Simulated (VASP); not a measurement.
# ScGa3 (Pm-3m) in VASP: a series of runs, part 2 of 2

VASP 6.6.1.

### 4 Single point, BLYP+D3(BJ)

This run uses another cell than the first one, of 16.59 Å³/atom.

Contents of INCAR:

```
SYSTEM = ScGa3
PREC = Accurate ; ENCUT = 520
EDIFF = 1E-7 ; ISMEAR = -1
SIGMA = 0.1 ; LREAL = .False.
LASPH = .True. ; NELM = 100
ALGO = Normal ; ISIF = 2
LWAVE = .False. ; LCHARG = .False.
GGA = B5 ; ALDAX = 1.0
AGGAX = 1.0 ; AGGAC = 1.0
ALDAC = 0.0 ; IVDW = 12
VDW_S6 = 1.0 ; VDW_S8 = 2.6996
VDW_A1 = 0.4298 ; VDW_A2 = 4.2359
NBANDS = 33
```

Contents of KPOINTS:

```
regular mesh
0
Gamma
  7 7 7
  0 0 0
```

Contents of POSCAR:

```
ScGa3
1.0
    4.0485191935      0.0000000000      0.0000000000
    0.0000000000      4.0485191935      0.0000000000
    0.0000000000      0.0000000000      4.0485191935
Sc Ga
1 3
Direct
    0.0000000000      0.0000000000      0.0000000000
    0.0000000000      0.5000000000      0.5000000000
    0.5000000000      0.0000000000      0.5000000000
    0.5000000000      0.5000000000      0.0000000000
```

Potentials or basis: VASP PAW PBE potentials, release 64 (Sc_sv, Ga_d).

The run is started by

```sh
$ cat potpaw_PBE.64/Sc_sv/POTCAR potpaw_PBE.64/Ga_d/POTCAR > POTCAR
$ mpirun -np 1 vasp_std > vasp.out
```

OUTCAR:

```text
SYSTEM = ScGa3
   PREC = Accurate
   ENCUT = 520
   EDIFF = 1E-7
   ISMEAR = -1
   LREAL = .False.
   LASPH = .True.
   NELM = 100
   ISIF = 2
   GGA = B5
   IVDW = 12
 IVDW          = 12

 ion  position               nearest neighbor table
   1  0.000  0.000  0.000-   2 2.86   3 2.86   4 2.86   2 2.86   3 2.86   2 2.86   4 2.86   2 2.86
                             3 2.86   4 2.86   3 2.86   4 2.86
   2  0.000  0.500  0.500-   1 2.86   3 2.86   4 2.86   1 2.86   4 2.86   1 2.86   3 2.86   1 2.86
[... 922 lines left out ...]
  Direction    XX          YY          ZZ          XY          YZ          ZX
  --------------------------------------------------------------------------------------
  -------------------------------------------------------------------------------------
  Total       0.04238     0.04238     0.04238     0.00000     0.00000     0.00000
  in kB       1.02336     1.02336     1.02336     0.00000     0.00000     0.00000
  external pressure =        1.02 kB  Pullay stress =        0.00 kB

 VOLUME and BASIS-vectors are now :
 -----------------------------------------------------------------------------
  energy-cutoff  :      520.00
  volume of cell :       66.36
      direct lattice vectors                 reciprocal lattice vectors
     4.048519193  0.000000000  0.000000000     0.247003893  0.000000000  0.000000000
     0.000000000  4.048519193  0.000000000     0.000000000  0.247003893  0.000000000
     0.000000000  0.000000000  4.048519193     0.000000000  0.000000000  0.247003893

 POSITION                                       TOTAL-FORCE (eV/Angst)
 -----------------------------------------------------------------------------------
      0.00000      0.00000      0.00000         0.000000      0.000000      0.000000
      0.00000      2.02426      2.02426         0.000000      0.000000      0.000000
      2.02426      0.00000      2.02426         0.000000      0.000000      0.000000
      2.02426      2.02426      0.00000         0.000000      0.000000      0.000000
 -----------------------------------------------------------------------------------
    total drift:                                0.000000      0.000000     -0.000000

  FREE ENERGIE OF THE ION-ELECTRON SYSTEM (eV)
  ---------------------------------------------------
  free  energy   TOTEN  =       -16.9949042488 eV

  energy  without entropy=      -16.9278741518  energy(sigma->0) =      -16.96138920
```

stdout:

```text
POSCAR found type information on POSCAR ScGa
 POSCAR found :  2 types and       4 ions
 scaLAPACK will be used
 -----------------------------------------------------------------------------
|                                                                             |
|                                                                             |
|     You enforced a specific xc type in the INCAR file but a different       |
|     I HOPE YOU KNOW WHAT YOU ARE DOING!                                     |
|                                                                             |
 -----------------------------------------------------------------------------

 LDA part: xc-table for (Slater(with rela. corr.)+VWN5), standard interpolation
 POSCAR, INCAR and KPOINTS ok, starting setup
 FFT: planning ... GRIDC
 FFT: planning ... GRID_SOFT
 FFT: planning ... GRID
 WAVECAR not read
 entering main loop
```

It took 68 s on 1 thread of Intel Xeon Platinum 8259CL at 2.50GHz (Skylake/Cascade Lake), shared host; peak memory 0.19 GiB.

What came out:

| Item | Value |
| --- | --- |
| Free energy | -16.9949 eV |
| Pressure | 0.1 GPa |
| Band gap on the k mesh | zero (bands 25 and 26 overlap by 3.05 eV) |
| Dispersion energy per atom | -0.946 eV |

Caveat: the PAW data sets were made with another functional, which shifts forces and pressure a little.

### 5 Relaxation of cell and atoms, BLYP+D3(BJ)

This run uses another cell than the first one, of 17.17 Å³/atom.

Contents of INCAR:

```
SYSTEM = ScGa3
AGGAC = 1.0
AGGAX = 1.0
ALDAC = 0.0
ALDAX = 1.0
ALGO = Normal
EDIFF = 1E-7
EDIFFG = -0.05
ENCUT = 600
GGA = B5
IBRION = 2
ISIF = 3
ISMEAR = -1
IVDW = 12
LASPH = .TRUE.
LCHARG = .FALSE.
LREAL = .FALSE.
LWAVE = .FALSE.
NELM = 100
NSW = 80
PREC = Accurate
SIGMA = 0.1
VDW_A1 = 0.4298
VDW_A2 = 4.2359
VDW_S6 = 1.0
VDW_S8 = 2.6996
```

Contents of KPOINTS:

```
k-points
0
G
  7 7 7
  0 0 0
```

Contents of POSCAR:

```
ScGa3
1.0
    4.0950000000      0.0000000000      0.0000000000
    0.0000000000      4.0950000000      0.0000000000
    0.0000000000      0.0000000000      4.0950000000
Sc Ga
1 3
Direct
    0.0000000000      0.0000000000      0.0000000000
    0.0000000000      0.5000000000      0.5000000000
    0.5000000000      0.0000000000      0.5000000000
    0.5000000000      0.5000000000      0.0000000000
```

Potentials or basis: VASP PAW PBE potentials, release 64 (Sc_sv, Ga_d).

The run is started by

```sh
$ cat potpaw_PBE.64/Sc_sv/POTCAR potpaw_PBE.64/Ga_d/POTCAR > POTCAR
$ mpirun -np 1 vasp_std > vasp.out
```

OUTCAR:

```text
SYSTEM = ScGa3
   EDIFF = 1E-7
   EDIFFG = -0.05
   ENCUT = 600
   GGA = B5
   IBRION = 2
   ISIF = 3
   ISMEAR = -1
   IVDW = 12
   LASPH = .TRUE.
   LREAL = .FALSE.
   NELM = 100
   NSW = 80
   PREC = Accurate
 IVDW          = 12

 ion  position               nearest neighbor table
   1  0.000  0.000  0.000-   2 2.90   3 2.90   4 2.90   2 2.90   3 2.90   2 2.90   4 2.90   2 2.90
                             3 2.90   4 2.90   3 2.90   4 2.90
   2  0.000  0.500  0.500-   1 2.90   3 2.90   4 2.90   1 2.90   4 2.90   1 2.90   3 2.90   1 2.90
                             3 2.90   4 2.90   4 2.90   3 2.90
   3  0.500  0.000  0.500-   1 2.90   2 2.90   4 2.90   1 2.90   4 2.90   2 2.90   4 2.90   4 2.90
                             1 2.90   2 2.90   1 2.90   2 2.90
   4  0.500  0.500  0.000-   1 2.90   2 2.90   3 2.90   2 2.90   3 2.90   1 2.90   3 2.90   3 2.90
                             1 2.90   2 2.90   2 2.90   1 2.90

  LATTYP: Found a simple cubic cell.
 ALAT       =     4.0950000000

  Lattice vectors:

 A1 = (   4.0950000000,   0.0000000000,   0.0000000000)
 A2 = (   0.0000000000,   4.0950000000,   0.0000000000)
 A3 = (   0.0000000000,   0.0000000000,   4.0950000000)

Analysis of symmetry for initial positions (statically):
=====================================================================
 Subroutine PRICEL returns:
 Original cell was already a primitive cell.

 Routine SETGRP: Setting up the symmetry group for a
 simple cubic supercell.

 Subroutine GETGRP returns: Found 48 space group operations
 (whereof 48 operations were pure point group operations)
 out of a pool of 48 trial point group operations.

The static configuration has the point symmetry O_h .

Analysis of symmetry for dynamics (positions and initial velocities):
=====================================================================
 Subroutine PRICEL returns:
 Original cell was already a primitive cell.

 Routine SETGRP: Setting up the symmetry group for a
 simple cubic supercell.

 Subroutine GETGRP returns: Found 48 space group operations
 (whereof 48 operations were pure point group operations)
 out of a pool of 48 trial point group operations.

The dynamic configuration has the point symmetry O_h .

 Subroutine INISYM returns: Found 48 space group operations
 (whereof 48 operations are pure point group operations),
 and found     1 'primitive' translations

----------------------------------------------------------------------------------------

                                     Primitive cell

  volume of cell :      68.6692

  direct lattice vectors                    reciprocal lattice vectors
     4.095000000  0.000000000  0.000000000     0.244200244  0.000000000  0.000000000
     0.000000000  4.095000000  0.000000000     0.000000000  0.244200244  0.000000000
[... 116 lines left out ...]
 non-spin polarized calculation
  energy-cutoff  :      600.00
  volume of cell :       68.67
 maximum number of plane-waves:      2308
 NGX is ok and might be reduce to    36
   NGX = 17   NGY = 17   NGZ = 17

--------------------------------------- Ionic step        1  -------------------------------------------

 number of electron      50.0000020 magnetization

 Free energy of the ion-electron system (eV)
  ---------------------------------------------------
  ext. energy  EPLUGINS =         0.00000000
  ---------------------------------------------------
  free energy    TOTEN  =       -13.32812566 eV

  energy without entropy =      -13.26022166  energy(sigma->0) =      -13.29417366

------------------------ aborting loop because EDIFF is reached ----------------------------------------

 Edisp (eV)   -3.65183

 E8    (eV) :    -2.7852

  FORCE on cell =-STRESS in cart. coord.  units (eV):
  Direction    XX          YY          ZZ          XY          YZ          ZX
  --------------------------------------------------------------------------------------
  -------------------------------------------------------------------------------------
  Total      -0.99663    -0.99663    -0.99663     0.00000    -0.00000    -0.00000
  in kB     -23.25324   -23.25324   -23.25324     0.00000    -0.00000    -0.00000
  external pressure =      -23.25 kB  Pullay stress =        0.00 kB

 VOLUME and BASIS-vectors are now :
 -----------------------------------------------------------------------------
  energy-cutoff  :      600.00
  volume of cell :       68.67
      direct lattice vectors                 reciprocal lattice vectors
     4.095000000  0.000000000  0.000000000     0.244200244  0.000000000  0.000000000
     0.000000000  4.095000000  0.000000000     0.000000000  0.244200244  0.000000000
     0.000000000  0.000000000  4.095000000     0.000000000  0.000000000  0.244200244

 POSITION                                       TOTAL-FORCE (eV/Angst)
 -----------------------------------------------------------------------------------
      0.00000      0.00000      0.00000         0.000000      0.000000      0.000000
      0.00000      2.04750      2.04750         0.000000      0.000000      0.000000
      2.04750      0.00000      2.04750         0.000000      0.000000      0.000000
      2.04750      2.04750      0.00000         0.000000      0.000000      0.000000
 -----------------------------------------------------------------------------------
    total drift:                                0.000000      0.000000      0.000000

  FREE ENERGIE OF THE ION-ELECTRON SYSTEM (eV)
  ---------------------------------------------------
  free  energy   TOTEN  =       -16.9799542754 eV

  energy  without entropy=      -16.9120502728  energy(sigma->0) =      -16.94600227

--------------------------------------- Ionic step        2  -------------------------------------------

 number of electron      50.0000022 magnetization

 Free energy of the ion-electron system (eV)
  ---------------------------------------------------
  ext. energy  EPLUGINS =         0.00000000
  ---------------------------------------------------
  free energy    TOTEN  =       -13.20251266 eV

  energy without entropy =      -13.13561722  energy(sigma->0) =      -13.16906494

 E-fermi :   7.2108     XC(G=0): -11.1293

 val. band max:        7.1903804721   @ k =   0.4286   0.2857   0.0000
 cond. band min:       7.2336153973   @ k =   0.4286   0.4286   0.1429
 fundamental gap:      0.0432349252
 Fermi energy:         7.2108273788

 k-point     1 :       0.0000    0.0000    0.0000
  band No.  band energies     occupation
      1     -41.9199      2.00000
      2     -20.7463      2.00000
      3     -20.7463      2.00000
      4     -20.7463      2.00000
      5      -8.0738      2.00000
      6      -8.0530      2.00000
[... 649 lines left out ...]
     29      10.2781      0.00000
     30      10.8447      0.00000

------------------------ aborting loop because EDIFF is reached ----------------------------------------

 Edisp (eV)   -3.79384

 E8    (eV) :    -2.8943

  FORCE on cell =-STRESS in cart. coord.  units (eV):
  Direction    XX          YY          ZZ          XY          YZ          ZX
  --------------------------------------------------------------------------------------
  -------------------------------------------------------------------------------------
  Total       0.09097     0.09097     0.09097     0.00000     0.00000    -0.00000
  in kB       2.20080     2.20080     2.20080     0.00000     0.00000    -0.00000
  external pressure =        2.20 kB  Pullay stress =        0.00 kB

 VOLUME and BASIS-vectors are now :
 -----------------------------------------------------------------------------
  energy-cutoff  :      600.00
  volume of cell :       66.22
      direct lattice vectors                 reciprocal lattice vectors
     4.045777942  0.000000000 -0.000000000     0.247171252 -0.000000000  0.000000000
     0.000000000  4.045777942  0.000000000     0.000000000  0.247171252  0.000000000
    -0.000000000 -0.000000000  4.045777942     0.000000000 -0.000000000  0.247171252

 POSITION                                       TOTAL-FORCE (eV/Angst)
 -----------------------------------------------------------------------------------
      0.00000      0.00000      0.00000         0.000000      0.000000      0.000000
     -0.00000      2.02289      2.02289        -0.000000     -0.000000      0.000000
      2.02289     -0.00000      2.02289        -0.000000     -0.000000      0.000000
      2.02289      2.02289     -0.00000         0.000000      0.000000      0.000000
 -----------------------------------------------------------------------------------
    total drift:                                0.000000      0.000000      0.000000

  FREE ENERGIE OF THE ION-ELECTRON SYSTEM (eV)
  ---------------------------------------------------
  free  energy   TOTEN  =       -16.9963563836 eV

  energy  without entropy=      -16.9294609393  energy(sigma->0) =      -16.96290866

 reached required accuracy - stopping structural energy minimisation
```

Run time: 2.1 min. Hardware: 1 thread of Intel Xeon Platinum 8259CL at 2.50GHz (Skylake/Cascade Lake), shared host; peak memory 0.25 GiB.

What came out:

```
Free energy                           : -16.9964 eV
Relaxed volume                        : 16.56 Å³/atom
Relaxed cell                          : a = 4.046 Å, b = 4.046 Å, c = 4.046 Å, α = 90.00°, β = 90.00°, γ = 90.00°
Space group after relaxing (to 0.1 Å) : Pm-3m (No. 221)
Energy gained by relaxing             : 4.1 meV/atom
Ionic steps                           : 2
Pressure after relaxing               : 0.2 GPa
Band gap on the k mesh                : zero (bands 25 and 26 overlap by 3.06 eV)
Dispersion energy per atom            : -0.948 eV
```

The path:
```tsv
step	energy change (eV)	largest force (eV/Å)	pressure (GPa)	volume (Å³)
1	0.0000	0.0000	-2.33	68.67
2	-0.0164	0.0000	0.22	66.22
```

Final structure:
```
CELL_PARAMETERS angstrom
4.04578 0.00000 0.00000
0.00000 4.04578 0.00000
0.00000 0.00000 4.04578
ATOMIC_POSITIONS crystal
Sc 0.00000 0.00000 0.00000
Ga 0.00000 0.50000 0.50000
Ga 0.50000 0.00000 0.50000
Ga 0.50000 0.50000 0.00000
```

Caveat: the PAW data sets were made with another functional, which shifts forces and pressure a little.

### 6 Overview

| task | level | cell | cutoff (eV) | gap on the mesh (eV) | pressure (GPa) | relaxed volume (Å³/atom) |
| --- | --- | --- | --- | --- | --- | --- |
| single point | PBEsol+D3(BJ) | a = 3.984 Å, 4 atoms | 520 | none | 0.3 | - |
| relaxation of cell and atoms | PBEsol+D3(BJ) | relaxed from a = 4.095 Å, 4 atoms | 600 | none | 0.0 | 15.84 |
| single point | BLYP+D3(BJ) | a = 4.049 Å, 4 atoms | 520 | none | 0.1 | - |
| relaxation of cell and atoms | BLYP+D3(BJ) | relaxed from a = 4.095 Å, 4 atoms | 600 | none | 0.2 | 16.56 |

Alike in all rows: potentials or basis VASP PAW PBE potentials, release 64 (Sc_sv, Ga_d); no spin polarisation; k mesh 7 × 7 × 7; smearing fermi-dirac 0.1 eV.

Caveats: the PAW data sets were made with another functional, which shifts forces and pressure a little.

Total energies depend on the potentials used, so only differences within one code and one set of settings carry meaning.

The gap in the log of VASP goes by the Fermi energy; the results here count the filled bands.